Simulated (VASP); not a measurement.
# ZrSeS (P3m1) in VASP: notebook

Runs on ZrSeS. Level: PBEsol. Tasks: single point.

Everything below comes from runs of VASP 6.6.1. Logs are shortened: lines on timing, memory, paths and dates and some standing lists are left out, and cuts for length are marked.

### Step 1. The cell of the first run

The structure is trigonal, space group P3m1 (No. 156). The conventional cell has a = 3.750 Å, b = 3.750 Å, c = 6.235 Å, α = 90.00°, β = 90.00°, γ = 120.00°. Within 3.4 Å of Zr (site symmetry 3m) lie 3 S at 2.57 Å and 3 Se at 2.57 Å. Se (site symmetry 3m) has 3 Zr at 2.57 Å and 3 S at 3.52 Å within 3.6 Å. S (site symmetry 3m) has 3 Zr at 2.57 Å and 3 Se at 3.52 Å within 3.6 Å.

### Step 2. Single point, PBEsol (one atom moved)

INCAR reads:

```
ALGO     = Normal         # electronic algorithm
EDIFF    = 1E-6           # SCF threshold, eV
ENCUT    = 500            # plane-wave cutoff, eV
GGA      = PS             # functional
GGA_COMPAT= False        
ISIF     = 2              # what is computed and relaxed
ISMEAR   = 0              # smearing method
LASPH    = True           # aspherical terms in the spheres
LCHARG   = False          # write CHGCAR
LREAL    = False          # projectors in reciprocal space
LWAVE    = False          # write WAVECAR
NBANDS   = 19             # bands
NELM     = 120            # most SCF steps
PREC     = Accurate       # precision mode
SIGMA    = 0.05           # smearing width, eV
```

KPOINTS reads:

```
k-points
0
Gamma
  12 12 6
```

POSCAR reads:

```
ZrSeS
1.0
    3.7500238339      0.0000000000      0.0000000000
   -1.8750119169      3.2476159049      0.0000000000
    0.0000000000      0.0000000000      6.2348208942
Zr Se S
1 1 1
Direct
    0.6666666700      0.3333333300      0.0125095500
    0.3333333300      0.6666666700      0.7894660745
    0.0000000000      0.0000000000      0.2341120300
```

Potentials or basis: VASP PAW PBE potentials, release 64 (Zr_sv, Se, S).

On the command line:

```sh
cat potpaw_PBE.64/Zr_sv/POTCAR potpaw_PBE.64/Se/POTCAR potpaw_PBE.64/S/POTCAR > POTCAR
mpirun -np 1 vasp_std > vasp.out
```

OUTCAR:

```text
EDIFF = 1E-6
   ENCUT = 500
   GGA = PS
   ISIF = 2
   ISMEAR = 0
   LASPH = True
   LREAL = False
   NELM = 120
   PREC = Accurate

 ion  position               nearest neighbor table
   1  0.667  0.333  0.013-   3 2.57   3 2.57   3 2.57   2 2.57   2 2.57   2 2.57
   2  0.333  0.667  0.789-   1 2.57   1 2.57   1 2.57
   3  0.000  0.000  0.234-   1 2.57   1 2.57   1 2.57

  LATTYP: Found a hexagonal cell.
 ALAT       =     3.7500238339
 C/A-ratio  =     1.6626083381

  Lattice vectors:

 A1 = (   3.7500238339,   0.0000000000,   0.0000000000)
 A2 = (  -1.8750119169,   3.2476159049,   0.0000000000)
 A3 = (   0.0000000000,   0.0000000000,   6.2348208942)

Analysis of symmetry for initial positions (statically):
=====================================================================
 Subroutine PRICEL returns:
 Original cell was already a primitive cell.

 Routine SETGRP: Setting up the symmetry group for a
 hexagonal supercell.

 Subroutine GETGRP returns: Found  6 space group operations
 (whereof  6 operations were pure point group operations)
 out of a pool of 24 trial point group operations.

The static configuration has the point symmetry C_3v.

Analysis of symmetry for dynamics (positions and initial velocities):
=====================================================================
 Subroutine PRICEL returns:
 Original cell was already a primitive cell.

 Routine SETGRP: Setting up the symmetry group for a
 hexagonal supercell.

 Subroutine GETGRP returns: Found  6 space group operations
 (whereof  6 operations were pure point group operations)
 out of a pool of 24 trial point group operations.

The dynamic configuration has the point symmetry C_3v.

 Subroutine INISYM returns: Found  6 space group operations
 (whereof  6 operations are pure point group operations),
 and found     1 'primitive' translations

----------------------------------------------------------------------------------------

                                     Primitive cell

  volume of cell :      75.9316

  direct lattice vectors                    reciprocal lattice vectors
     3.750023834  0.000000000  0.000000000     0.266664972  0.153959093  0.000000000
    -1.875011917  3.247615905  0.000000000     0.000000000  0.307918187  0.000000000
     0.000000000  0.000000000  6.234820894     0.000000000  0.000000000  0.160389531

  length of vectors
     3.750023834  3.750023834  6.234820894     0.307918187  0.307918187  0.160389531

  position of ions in fractional coordinates (direct lattice)
     0.666666670  0.333333330  0.012509550
     0.333333330  0.666666670  0.789466074
     0.000000000  0.000000000  0.234112030

  ion indices of the primitive-cell ions
   primitive index   ion index
                 1           1
                 2           2
                 3           3

----------------------------------------------------------------------------------------

 KPOINTS: k-points

Automatic generation of k-mesh.
 Grid dimensions read from file:
 generate k-points for:   12   12    6

 Generating k-lattice:

  Cartesian coordinates                     Fractional coordinates (reciprocal lattice)
     0.022222081  0.012829924  0.000000000     0.083333333  0.000000000  0.000000000
     0.000000000  0.025659849  0.000000000     0.000000000  0.083333333  0.000000000
     0.000000000  0.000000000  0.026731589     0.000000000  0.000000000  0.166666667

  Length of vectors
     0.025659849  0.025659849  0.026731589

  Shift w.r.t. Gamma in fractional coordinates (k-lattice)
     0.000000000  0.000000000  0.000000000

 Subroutine IBZKPT returns following result:
 ===========================================

 Found    100 irreducible k-points:

 Following reciprocal coordinates:
            Coordinates               Weight
  0.000000  0.000000  0.000000      1.000000
  0.083333  0.000000  0.000000      6.000000
  0.166667 -0.000000  0.000000      6.000000
  0.250000 -0.000000  0.000000      6.000000
  0.333333 -0.000000  0.000000      6.000000
  0.416667 -0.000000  0.000000      6.000000
[... 16 lines left out ...]
  0.166667 -0.000000  0.166667      6.000000
  0.000000  0.166667  0.166667      6.000000
 [... further k-points ...]
   k-points           NKPTS =    100   k-points in BZ     NKDIM =    100   number of bands    NBANDS=     19
   number of dos      NEDOS =    301   number of ions     NIONS =      3
   total plane-waves  NPLWV =  37632
   dimension x,y,z NGX =    28 NGY =   28 NGZ =   48
   dimension x,y,z NGXF=    56 NGYF=   56 NGZF=   96
   ions per type =               1   1   1
   NGX,Y,Z   is equivalent  to a cutoff of  12.41, 12.41, 12.80 a.u.
   NGXF,Y,Z  is equivalent  to a cutoff of  24.83, 24.83, 25.60 a.u.
 SYSTEM =  unknown system
   PREC   = accura    normal or accurate (medium, high low for compatibility)
   ISTART =      0    job   : 0-new  1-cont  2-samecut
   ICHARG =      2    charge: 1-file 2-atom 10-const
   ISPIN  =      1    spin polarized calculation?
   LNONCOLLINEAR =      F non collinear calculations
   LSORBIT =      F    spin-orbit coupling
   LASPH  =      T    aspherical Exc in radial PAW
   ENCUT  =  500.0 eV  36.75 Ry    6.06 a.u.   6.84  6.84 11.37*2*pi/ulx,y,z
   NELM   =    120;   NELMIN=  2; NELMDL= -5     # of ELM steps
   EDIFF  = 0.1E-05   stopping-criterion for ELM
   LREAL  =      F    real-space projection
   EDIFFG = 0.1E-04   stopping-criterion for IOM
   NSW    =      0    number of steps for IOM
   IBRION =     -1    ionic relax: 0-MD 1-quasi-New 2-CG
   NFREE  =      0    steps in history (QN), initial steepest desc. (CG)
   ISIF   =      2    stress and relaxation
   ISYM   =      2    0-nonsym 1-usesym 2-fastsym
   POTIM  = 0.5000    time-step for ionic-motion
   TEBEG  =    0.0;   TEEND  =   0.0 temperature during run
   PSTRESS=    0.0 pullay stress
   NELECT =      24.0000    total number of electrons
   NUPDOWN=      -1.0000    fix difference up-down
   EMIN   =  10.00;   EMAX   =-10.00  energy-range for DOS
   EFERMI =   0.00;   METHOD = LEGACY
   ISMEAR =     0;   SIGMA  =   0.05  broadening in eV -4-tet -1-fermi 0-gaus
   EFERMI_NEDOS =   21; number of points for ismear=-14 and -15
   IALGO  =     38    algorithm
   IMIX   =      4    mixing-type and parameters
     AMIX     =   0.40;   BMIX     =  1.00
     AMIX_MAG =   1.60;   BMIX_MAG =  1.00
  volume/ion in A,a.u.               =      25.31       170.80
  Fermi-wavevector in a.u.,A,eV,Ry     =   1.115161  2.107349 16.919997  1.243585
  Thomas-Fermi vector in A             =   2.251763
   LORBIT       =      0    0 simple, 1 ext, 2 COOP (PROOUT), +10 PAW based schemes
   GGA     = PS    functional components
   LHFCALC =     F    Hartree Fock is set to
   AEXX    =    0.0000 exact exchange contribution
   IVDW    =     0    specifies the selected vdW correction
   LEPSILON=     F    determine dielectric tensor
   LRPA    =     F    only Hartree local field effects (RPA)
 non-spin polarized calculation
 Gauss-broadening in eV      SIGMA  =   0.05
  energy-cutoff  :      500.00
  volume of cell :       75.93
 maximum number of plane-waves:      1944
   NGX = 13   NGY = 13   NGZ = 23

 number of electron      24.0000001 magnetization

 Free energy of the ion-electron system (eV)
  ---------------------------------------------------
  ext. energy  EPLUGINS =         0.00000000
  ---------------------------------------------------
  free energy    TOTEN  =       -21.45131183 eV

  energy without entropy =      -21.45131183  energy(sigma->0) =      -21.45131183

 E-fermi :   3.9837     XC(G=0):  -9.3283

 val. band max:        3.7676938879   @ k =   0.0833   0.0833   0.0000
 cond. band min:       4.7164376358   @ k =   0.5000  -0.0000   0.5000
 fundamental gap:      0.9487437479
 Fermi energy:         3.9836831603

 k-point     1 :       0.0000    0.0000    0.0000
  band No.  band energies     occupation
      1     -45.1578      2.00000
      2     -23.2947      2.00000
      3     -23.1555      2.00000
      4     -23.1555      2.00000
      5      -9.2807      2.00000
      6      -7.6869      2.00000
[... 11 lines left out ...]
     18       9.0940      0.00000
     19       9.3109      0.00000

 k-point     2 :       0.0833    0.0000    0.0000
  band No.  band energies     occupation
      1     -45.1567      2.00000
      2     -23.2911      2.00000
      3     -23.1720      2.00000
      4     -23.1589      2.00000
      5      -9.2103      2.00000
      6      -7.7054      2.00000
[... 11 lines left out ...]
     18       9.3606      0.00000
     19      10.0821      0.00000

 k-point     3 :       0.1667   -0.0000    0.0000
  band No.  band energies     occupation
      1     -45.1538      2.00000
      2     -23.2815      2.00000
      3     -23.2166      2.00000
      4     -23.1683      2.00000
      5      -9.0153      2.00000
      6      -7.7526      2.00000
[... 11 lines left out ...]
     18      10.1019      0.00000
     19      11.0096      0.00000

 k-point     4 :       0.2500   -0.0000    0.0000
  band No.  band energies     occupation
      1     -45.1498      2.00000
      2     -23.2823      2.00000
      3     -23.2627      2.00000
      4     -23.1810      2.00000
      5      -8.7479      2.00000
      6      -7.8004      2.00000
[... 407 lines left out ...]
     18       9.5555      0.00000
     19      10.2795      0.00000

 k-point    23 :       0.1667   -0.0000    0.1667
  band No.  band energies     occupation
      1     -45.1538      2.00000
      2     -23.2815      2.00000
      3     -23.2166      2.00000
      4     -23.1683      2.00000
      5      -8.9917      2.00000
      6      -7.7900      2.00000
[... 11 lines left out ...]
     18      10.3323      0.00000
     19      11.0120      0.00000

 k-point    24 :       0.0000    0.1667    0.1667
  band No.  band energies     occupation
      1     -45.1538      2.00000
      2     -23.2815      2.00000
      3     -23.2166      2.00000
      4     -23.1683      2.00000
      5      -8.9963      2.00000
      6      -7.7817      2.00000
[... 11 lines left out ...]
     18      10.2718      0.00000
     19      11.1641      0.00000

 [... further k-points ...]

------------------------ aborting loop because EDIFF is reached ----------------------------------------

  FORCE on cell =-STRESS in cart. coord.  units (eV):
  Direction    XX          YY          ZZ          XY          YZ          ZX
  --------------------------------------------------------------------------------------
  -------------------------------------------------------------------------------------
  Total        1.1536102      1.1536102      2.8565509      0.0000000      0.0000000     -0.0000000
  in kB       24.3414816     24.3414816     60.2739823      0.0000000      0.0000000     -0.0000000
  external PRESSURE =      36.3189818 kB  Pullay stress =       0.0000000 kB

 VOLUME and BASIS-vectors are now :
 -----------------------------------------------------------------------------
  energy-cutoff  :      500.00
  volume of cell :       75.93
      direct lattice vectors                 reciprocal lattice vectors
     3.750023834  0.000000000  0.000000000     0.266664972  0.153959093  0.000000000
    -1.875011917  3.247615905  0.000000000     0.000000000  0.307918187  0.000000000
     0.000000000  0.000000000  6.234820894     0.000000000  0.000000000  0.160389531

 POSITION                                       TOTAL-FORCE (eV/Angst)
 -----------------------------------------------------------------------------------
      1.87501      1.08254      0.07799         0.000000      0.000000      1.675867
     -0.00000      2.16508      4.92218        -0.000000     -0.000000     -1.969851
      0.00000      0.00000      1.45965        -0.000000      0.000000      0.293984
 -----------------------------------------------------------------------------------
    total drift:                               -0.000026      0.000015     -0.000170

  FREE ENERGIE OF THE ION-ELECTRON SYSTEM (eV)
  ---------------------------------------------------
  free  energy   TOTEN  =       -21.4513118268 eV

  energy  without entropy=      -21.4513118268  energy(sigma->0) =      -21.45131183
```

Wall time 2.5 min (1 thread of Intel Xeon 8481C, shared host); peak memory 0.29 GiB.

Results:

| Item | Value |
| --- | --- |
| Free energy | -21.4513 eV |
| Pressure | 3.6 GPa |
| Largest force | 1.970 eV/Å |
| Band gap on the k mesh | 0.95 eV (least direct gap 1.36 eV) |

Forces in eV/Å, atoms in the order of the input:
```
Zr   0.000  0.000  1.676
Se   0.000  0.000 -1.970
S    0.000  0.000  0.294
```

Stress tensor (GPa, compression positive):
```
2.43 0.00 0.00
0.00 2.43 0.00
0.00 0.00 6.03
```

Caveat: the cell differs from its parent crystal (one atom moved); the cell stands under pressure; the PAW data sets were made with another functional, which shifts forces and pressure a little; this functional lacks dispersion, which binds layers or chains, so the pressure and a relaxed spacing across them are unreliable.

### Step 3. Single point, PBEsol (strained and its atoms moved)

INCAR reads:

```
ALGO     = Normal         # electronic algorithm
EDIFF    = 1E-6           # SCF threshold, eV
ENCUT    = 500            # plane-wave cutoff, eV
GGA      = PS             # functional
GGA_COMPAT= F            
ISIF     = 2              # what is computed and relaxed
ISMEAR   = 0              # smearing method
LASPH    = T              # aspherical terms in the spheres
LCHARG   = F              # write CHGCAR
LREAL    = F              # projectors in reciprocal space
LWAVE    = F              # write WAVECAR
NBANDS   = 19             # bands
NELM     = 120            # most SCF steps
PREC     = Accurate       # precision mode
SIGMA    = 0.05           # smearing width, eV
```

KPOINTS is that of step 2.

POSCAR reads:

```
ZrSeS
1.0
    3.9048623180      0.0000000000      0.0000000000
   -1.9524311589      3.3817099656      0.0000000000
    0.0000000000      0.0000000000      6.3052120221
Zr Se S
1 1 1
Direct
    0.6666666700      0.3333333300      0.0009310174
    0.3333333300      0.6666666700      0.7529735767
    0.0000000000      0.0000000000      0.2460954158
```

Potentials or basis: VASP PAW PBE potentials, release 64 (Zr_sv, Se, S).

On the command line:

```sh
cat potpaw_PBE.64/Zr_sv/POTCAR potpaw_PBE.64/Se/POTCAR potpaw_PBE.64/S/POTCAR > POTCAR
mpirun -np 1 vasp_std > vasp.out
```

It took 1.9 min on 1 thread of Intel Xeon 8481C, shared host; peak memory 0.29 GiB.

It converged, with:

- Free energy: -21.2313 eV
- Pressure: -9.3 GPa
- Largest force: 1.698 eV/Å
- Band gap on the k mesh: 0.69 eV (least direct gap 1.20 eV)

Forces in eV/Å, atoms in the order of the input:
```
Zr   0.000  0.000  1.133
Se   0.000  0.000  0.565
S    0.000  0.000 -1.698
```

Stress tensor (GPa, compression positive):
```
-10.32   0.00   0.00
  0.00 -10.32   0.00
  0.00   0.00  -7.34
```

Levels at points of the mesh, in eV from the valence-band top:
| k point | band 10 | band 11 | band 12 | band 13 | band 14 | band 15 |
| --- | --- | --- | --- | --- | --- | --- |
| (0.00, 0.00, 0.00) | -0.13 | -0.13 | 0.00 | 1.20 | 1.20 | 1.76 |
| (0.50, 0.00, 0.00) | -2.18 | -1.71 | -1.20 | 0.79 | 2.45 | 2.67 |
| (0.00, 0.00, 0.50) | -1.56 | -0.25 | -0.25 | 1.18 | 1.18 | 1.94 |
| (0.50, 0.00, 0.50) | -2.08 | -0.98 | -0.84 | 0.69 | 2.44 | 2.66 |

Caveat: the cell differs from its parent crystal (strained and its atoms moved); the cell stands under tension; semilocal functionals underestimate gaps, and a narrow one can read as zero; the PAW data sets were made with another functional, which shifts forces and pressure a little; this functional lacks dispersion, which binds layers or chains, so the pressure and a relaxed spacing across them are unreliable. A k mesh can miss the band edges.
